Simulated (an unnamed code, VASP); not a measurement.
# SnO2 (Cassiterite) in two plane-wave programs, part 3 of 3

One calculation is typed for both programs; each brings its own data sets. How far apart do they land? The cell is taken from a series of runs on this material, whose earlier steps may have relaxed, scaled, displaced or heated it; both programs get it as it stands.

VASP 6.6.1 and the unnamed code.

So far: Starting point; VASP: zone-centre phonons, PBEsol.

**3. The unnamed code: zone-centre phonons, PBEsol**

Level of this step: the unnamed code beside VASP: Kohn-Sham DFT, plane waves, PBEsol (unnamed code).

The unnamed code runs on its PAW soft_1 files.

The same cell, functional and mesh now go to the unnamed code.

input.yaml reads:

```yaml
crystal:
  lattice:
    - [4.7687023454, 0.0, 0.0]
    - [0.0, 4.7687023454, 0.0]
    - [0.0, 0.0, 3.2112763929]
  atoms:
    - { symbol: Sn, position: [0.0, 0.0, 0.0] }
    - { symbol: Sn, position: [0.5, 0.5, 0.5] }
    - { symbol: O, position: [0.3062982697, 0.3062982697, 0.0] }
    - { symbol: O, position: [0.1937017303, 0.8062982697, 0.5] }
    - { symbol: O, position: [0.6937017303, 0.6937017303, 0.0] }
    - { symbol: O, position: [0.8062982697, 0.1937017303, 0.5] }
kpoints:
  mp_grid: { grid: [6, 6, 8] }
hamiltonian:
  xc: pbesol
  pseudopotentials: { kind: paw, paw: { folder: soft_1 }, xc_functional: pbe }
scf:
  occupations: { method: fixed }
output:
  eigenvalues: true
basis:
  ecutwfc: 600.0
phonons:
  method: dfpt
  dielectric: true
  rigid_motions: translations
```

Command:

```
$ dft run input.yaml --threads 4 --pin off --max-ram 16384MiB --backend cpu --events-out ev --progress --plain --runs-dir out
```

Numbers of over 12 decimals in the logs are rounded to 6 here.

Log:

```text
Engine: dft, aarch64-unknown-linux-gnu
Pseudopotentials: kind: paw
Pseudopotential: Sn, paw, valence charge 14, recommended cutoff 420 eV (normal), soft_1/Sn.paw
Pseudopotential: O, paw, valence charge 6, recommended cutoff 420 eV (normal), soft_1/O.paw
Functional definition: PBEsol
  exchange = pbesol_x
  correlation = pbesol_c
Crystal: 6 atoms, lattice volume = 73.026 Å³
Basis set: ecut = 600 eV, 2441 PW (Γ), exchange–correlation on 80×80×60 points (8 copies of the dense FFT grid, shifted against one another)
Bands: 32, of which v1, the nominal top of the filled ones, is band 26 counted from 1 (25 counted from 0)
Symmetry: 16 space group operations
k-points: 148 of 288 (irreducible under 1 space group operation, time reversal used)
Non-local potential: Sn, projectors of the file, l = 0: 2, l = 1: 2, l = 2: 2, l = 3: 1
Non-local potential: O, projectors of the file, l = 0: 2, l = 1: 2, l = 2: 1
PAW form: soft (Blöchl's): semilocal exchange-correlation on the pseudo side does not see the compensation charge
PAW frozen core: Sn, regenerated for the run's functional, and the local potential with it (the file was generated under x = pbe(κ = 0.804, μ = 0.219515), c = pbe(β = 0.066725))
PAW frozen core: O, regenerated for the run's functional, and the local potential with it (the file was generated under x = pbe(κ = 0.804, μ = 0.219515), c = pbe(β = 0.066725))
PAW one-centre angular grid: Sn, 590 points (default); XC on 64 Gauss nodes
PAW one-centre angular grid: O, 110 points (default); XC on 64 Gauss nodes
Initial density: superposition of atomic densities (chi_scale 0.1, normalization cell, long waves kept (reshape's long-wave potential 0.00 eV rms))
Initial wavefunctions: pseudopotential atomic-orbital guess
Functional: x = pbesol(κ = 0.804, μ = 0.123457), c = pbesol(β = 0.046)
SCF iter   1: F=—  HF=-14143.813271 eV  |F-HF|=—  |Δ(HF+E_count)|=         —  Δρ=6.91e-2  dr2=2.56e0  ethr=3.10e-3  ⟨swp⟩=4.1  Hψ=18715  notcnv=0  defer=590
preconditioner: auto → Resta (q_TF=auto, 2.578 Å⁻¹)  ε∞=3.5  [insulator: Δε(μ)=1.298 eV  Ē_g=19.835 eV  n_scr=18 (ndim 8)  ℏωp=31.3 eV  f_vac=0.000  ε∞_Penn≈3.5]
SCF iter   2: F=—  HF=-14143.315587 eV  |F-HF|=—  |Δ(HF+E_count)|=   4.98e-1  Δρ=3.48e-2  dr2=4.53e-1  ethr=3.10e-3  ⟨swp⟩=3.0  Hψ=10013  notcnv=0  defer=588
SCF iter   3: F=—  HF=-14143.256563 eV  |F-HF|=—  |Δ(HF+E_count)|=   5.90e-2  Δρ=1.03e-2  dr2=7.15e-2  ethr=8.72e-4  ⟨swp⟩=3.0  Hψ=6982  notcnv=0  defer=592
SCF iter   4: F=—  HF=-14143.250278 eV  |F-HF|=—  |Δ(HF+E_count)|=   6.29e-3  Δρ=1.95e-3  dr2=2.06e-3  ethr=1.37e-4  ⟨swp⟩=2.4  Hψ=6482  notcnv=0  defer=592
SCF iter   5: F=—  HF=-14143.251857 eV  |F-HF|=—  |Δ(HF+E_count)|=   1.58e-3  Δρ=6.74e-4  dr2=2.34e-4  ethr=3.96e-6  ⟨swp⟩=2.4  Hψ=7261  notcnv=0  defer=592
SCF iter   6: F=—  HF=-14143.252087 eV  |F-HF|=—  |Δ(HF+E_count)|=   2.30e-4  Δρ=8.57e-5  dr2=4.62e-6  ethr=4.50e-7  ⟨swp⟩=2.0  Hψ=6644  notcnv=0  defer=592
SCF iter   7: F=—  HF=-14143.252090 eV  |F-HF|=—  |Δ(HF+E_count)|=   2.82e-6  Δρ=1.28e-5  dr2=1.46e-7  ethr=8.89e-9  ⟨swp⟩=2.1  Hψ=7126  notcnv=0  defer=262
SCF iter   8: F=—  HF=-14143.252090 eV  |F-HF|=—  |Δ(HF+E_count)|=   1.25e-7  Δρ=2.55e-6  dr2=4.12e-9  ethr=2.80e-10  ⟨swp⟩=2.1  Hψ=6947  notcnv=0  defer=262
SCF iter   9: F=—  HF=-14143.252090 eV  |F-HF|=—  |Δ(HF+E_count)|=   4.34e-9  Δρ=5.22e-7  dr2=1.69e-10  ethr=7.92e-12  ⟨swp⟩=2.1  Hψ=6966  notcnv=0  defer=262
SCF iter  10: F=-14143.252090 eV  HF=-14143.252090 eV  |F-HF|=1.09e-11  |Δ(HF+E_count)|=  1.31e-10  Δρ=1.26e-7  dr2=6.42e-12  ethr=1.00e-12  ⟨swp⟩=13.4  Hψ=31957  notcnv=0
SCF 1 converged in 10 iterations: F = -14143.252090 eV  dr2 = 6.42e-12
  greatest PAW one-centre occupation: 0.997 electrons in one spin orbital (limit 2), on the Sn atom at site 0 (counted from 0), in its partial waves of l = 2
DFPT response loops at Γ: preconditioner auto → Resta (q_TF=auto, 2.578 Å⁻¹)  ε∞=8.1 (no band partly filled); β = 1.00, the filter's whole step (`scf.mixing.beta` (0.50) is not read by the response loops at its default; to damp them type it under 1.00, their step now; it binds the ground state too); Broyden in place of MSR1
── the response to a field inside a basis, on 8×8×12 k-points: an SCF that follows is theirs, and a resumed run solves both again ──
Bands: 27, of which v1, the nominal top of the filled ones, is band 26 counted from 1 (25 counted from 0)
k-points: 60 of 768
Initial density: handed on by an earlier stage of this run
Initial wavefunctions: pseudopotential atomic-orbital guess (no wavefunctions were taken with the density)
Eigensolver: Dense (60 Hₖ)
SCF iter   1: F=—  HF=-14143.223282 eV  |F-HF|=—  |Δ(HF+E_count)|=         —  Δρ=2.32e-4  dr2=5.08e-6  ethr=1.00e-1
preconditioner: auto → Resta (q_TF=auto, 2.578 Å⁻¹)  ε∞=4.8  [insulator: Δε(μ)=1.343 eV  Ē_g=16.077 eV  n_scr=18 (ndim 8)  ℏωp=31.3 eV  f_vac=0.024  ε∞_Penn≈4.8]
SCF iter   2: F=—  HF=-14143.223288 eV  |F-HF|=—  |Δ(HF+E_count)|=   5.62e-6  Δρ=1.24e-4  dr2=1.54e-6  ethr=9.76e-9
SCF iter   3: F=-14143.223291 eV  HF=-14143.223291 eV  |F-HF|=7.61e-9  |Δ(HF+E_count)|=   2.53e-6  Δρ=5.90e-6  dr2=1.47e-8  ethr=2.96e-9
SCF 1 converged in 3 iterations: F = -14143.223291 eV  dr2 = 1.47e-8
  greatest PAW one-centre occupation: 0.997 electrons in one spin orbital (limit 2), on the Sn atom at site 1 (counted from 0), in its partial waves of l = 2
DFPT response loops at Γ: preconditioner auto → Resta (q_TF=auto, 2.578 Å⁻¹)  ε∞=6.7 (no band partly filled); β = 1.00, the filter's whole step (`scf.mixing.beta` (0.50) is not read by the response loops at its default; to damp them type it under 1.00, their step now; it binds the ground state too); Broyden in place of MSR1
WARN: field response: ε∞ stands inside a basis, on 8×8×12 points; the force constants stand on the 6×6×8 k-mesh, whose period is 11.28 times the interband length at k = (0.0000, 0.0000, 0.0000), direct gap 0.925 eV, under 14: take them and everything formed from them as unconverged, and compare with a denser kpoints.mp_grid
SCF converged after 10 iterations
Free energy (F): -14143.252090 eV
Harris-Foulkes:  -14143.252090 eV  (|F-HF|=1.09e-11)
Internal energy: -14143.252090 eV  (E = F + TS)
E sigma→0 (E₀):  -14143.252090 eV
Fermi energy:    9.127802 eV
--- Per-component energies (eV) ---
  E_band       = -133.966137
  E_kinetic    = 1014.745950
  E_local      = -3199.177063  (includes V_loc(G=0)·N_el)
  E_nonlocal   = 506.304370
  E_hartree    = 1449.508652
  E_xc         = -530.021179
  E_vxc        = -521.731665  (∫ρ·V_xc dr)
  E_paw        = -9229.414299  (= ΣΔE_a)
  E_vpaw       = -833.126033  (= ΣTr[D̂ρ^β])
  E_aug_tail   = 0.000881  (compensation charges beyond the density's cutoff)
  E_ewald      = -4155.910233
  E_core_change = 0.710831  (= ΣΔE_core)
  E_smearing   = -0.000000  (= −TS)
  E_closure    = 0.000000  (closes the sum)
  Σ components = -14143.252090   (vs F -14143.252090, Δ=0.00e0)
--- Band table (eV; the first three rows and the last of 148) ---
  k-point 0: bands = [... 22 lower, 7.8683, 8.3568, 8.3568, 9.1278, 10.0527, 14.9952, 15.1884, 15.1884, ... 2 higher]
  k-point 1: bands = [... 22 lower, 7.2996, 8.3866, 8.3866, 8.9992, 11.0471, 15.3033, 15.8347, 15.8347, ... 2 higher]
  k-point 2: bands = [... 22 lower, 6.5765, 8.2860, 8.2860, 8.6347, 12.6537, 15.7506, 17.2531, 17.2531, ... 2 higher]
  k-point 147: bands = [... 22 lower, 8.1730, 8.1730, 8.3108, 8.3108, 13.6953, 13.6953, 17.7565, 17.7565, ... 2 higher]
--- Phonons (Γ-DFPT): 4 representative perturbations + reference, on 148 of 288 k-points (Σ response iterations 16) ---
  k mesh reduced under 1 symmetry operation, with k and −k counted as one. Each operation leaves every solved perturbation unchanged. A smaller set is not considered because the run solves the response to a homogeneous field
  ASR residual: 8.071e-5 → 0.000e0 eV/Å²; symmetrization residual: 1.604e-6 eV/Å²
  ASR residual per site (eV/Å²): 8.07e-5 8.07e-5 5.15e-5 5.15e-5 5.15e-5 5.15e-5
  Γ frequencies (cm⁻¹): 0.00 0.00 0.00 103.48 143.24 219.58 219.58 271.09 271.09 341.42 447.65 453.18 453.18 544.67 574.88 574.88 606.65 731.97
  ε∞ (high-frequency dielectric tensor):
        4.599338     0.000000     0.000000
        0.000000     4.599338     0.000000
        0.000000     0.000000     4.908585
  ε⁰ (static dielectric tensor: ions relaxed, cell fixed):
       13.504565     0.000000    -0.000000
        0.000000    13.504565     0.000000
       -0.000000     0.000000    10.421330
  ε⁰ − ε∞ (ionic part):
        8.905228     0.000000    -0.000000
        0.000000     8.905228     0.000000
       -0.000000     0.000000     5.512744
  softest optical mode at Γ: 103.48 cm⁻¹; the repairs (sum rule, projections) moved no ω² at Γ by more than (1.23 cm⁻¹)²
  Born effective charges Z* (e; rows j = field, columns β = displacement):
    site 0:
         4.13505    0.49365    0.00000
         0.49365    4.13505    0.00000
         0.00000    0.00000    4.54545
    site 1:
         4.13505   -0.49365    0.00000
        -0.49365    4.13505    0.00000
         0.00000    0.00000    4.54545
    site 2:
        -2.06752   -0.76064    0.00000
        -0.76064   -2.06752    0.00000
         0.00000    0.00000   -2.27273
    site 3:
        -2.06752    0.76064    0.00000
         0.76064   -2.06752    0.00000
         0.00000    0.00000   -2.27273
    site 4:
        -2.06752   -0.76064    0.00000
        -0.76064   -2.06752    0.00000
         0.00000    0.00000   -2.27273
    site 5:
[...]
Z* charge neutrality: 4.587e-3 e pre-enforcement
  solved inside a basis spanned on kpoints, on 8×8×12 k-points, its susceptibility summed on 10×10×14: ε∞ is read to err by 2.1e-2, Z* by 3.1e-2 e (field_mesh: kpoints solves on kpoints); Z* is corrected for what the basis lacks
  optical modes at Γ without the LO–TO term, one row a degenerate level:
      ω (cm⁻¹)  modes    IR ((D/Å)²/amu)
[...]
optical modes at Γ + LO–TO along q̂ = [1.0000, 0.0000, 0.0000]:
      ω (cm⁻¹)  modes    IR ((D/Å)²/amu)
[...]
optical modes at Γ + LO–TO along q̂ = [0.0000, 1.0000, 0.0000]:
      ω (cm⁻¹)  modes    IR ((D/Å)²/amu)
[...]
optical modes at Γ + LO–TO along q̂ = [0.0000, 0.0000, 1.0000]:
      ω (cm⁻¹)  modes    IR ((D/Å)²/amu)
[...]
271.09      2             4.8730
        341.42      1             0.0000
        453.18      2             0.0000
        544.67      1             0.0000
        574.88      2            44.9491
        606.65      1             0.0000
        652.27      1            37.8245
        731.97      1             0.0000
```

Elapsed: 2.5 min, on 4 threads of Arm Neoverse V1, shared host; peak memory 2.4 GiB.

**4. Side by side**

Known differences besides the potentials themselves: fixed occupations in the unnamed code, narrow Gaussian smearing in VASP; VASP's response is taken on the typed mesh, the unnamed code refines its own for the field response alone; the unnamed code makes its cores anew for this functional, VASP keeps those of its PBE data sets; VASP's log repeats an internal error in its field response. Total energies have different zeros and are not compared.

The two programs side by side:

```csv
quantity,unnamed code,VASP,difference
ε∞ xx,4.60,4.55,+1.03 %
ε∞ yy,4.60,4.55,+1.03 %
ε∞ zz,4.91,4.79,+2.49 %
Born charge of Sn1 (mean of the diagonal) (e),4.27,4.22,+0.05
Born charge of O3 (mean of the diagonal) (e),-2.14,-2.11,-0.02
optical mode 1 (cm⁻¹),103.5,100.3,+3.14 %
optical mode 2 (cm⁻¹),143.2,144.0,-0.54 %
optical mode 3 to 4 (cm⁻¹),219.6,219.7,-0.07 %
optical mode 5 to 6 (cm⁻¹),271.1,273.4,-0.84 %
optical mode 7 (cm⁻¹),341.4,342.9,-0.44 %
optical mode 8 (cm⁻¹),447.6,453.5,-1.29 %
optical mode 9 to 10 (cm⁻¹),453.2,458.2,-1.10 %
optical mode 11 (cm⁻¹),544.7,550.4,-1.03 %
optical mode 12 to 13 (cm⁻¹),574.9,582.4,-1.29 %
optical mode 14 (cm⁻¹),606.6,611.9,-0.86 %
optical mode 15 (cm⁻¹),732.0,737.8,-0.79 %
```

Modes are paired by rising frequency, not by their patterns, so a pair may set unlike modes beside each other; they are those without the splitting of longitudinal modes.

**5. Results**

```json
{"r.m.s. difference of the optical zone-centre modes, each program's sorted by frequency (zone-centre phonons, PBEsol)": "4.6 cm⁻¹", "difference in optical mode 1 (zone-centre phonons, PBEsol)": "+3.1 %"}
```

**Reading.** The r.m.s. difference of the optical zone-centre modes, each program's sorted by frequency is 4.6 cm⁻¹ (zone-centre phonons, PBEsol). Among the rows given in per cent, the largest difference of the zone-centre phonons, PBEsol pair is in optical mode 1, +3.1 %. How closely two codes agree says nothing of how well the functional describes the real material.

[Lines on the potential files, build, host, timing and source positions are cut from VASP's logs without a mark.]

[Logs are printed without paths, hosts, clocks, repeated set-up lines and the standing remarks that a program may print on its own settings, such as how far it seeks lower states.]

[Hosts, paths, dates, database ids (printed as entryN), source tags and the programs' standing remarks are cut or masked in the printed files.]

[VASP runs that did not converge can be left out without a line of their own.]
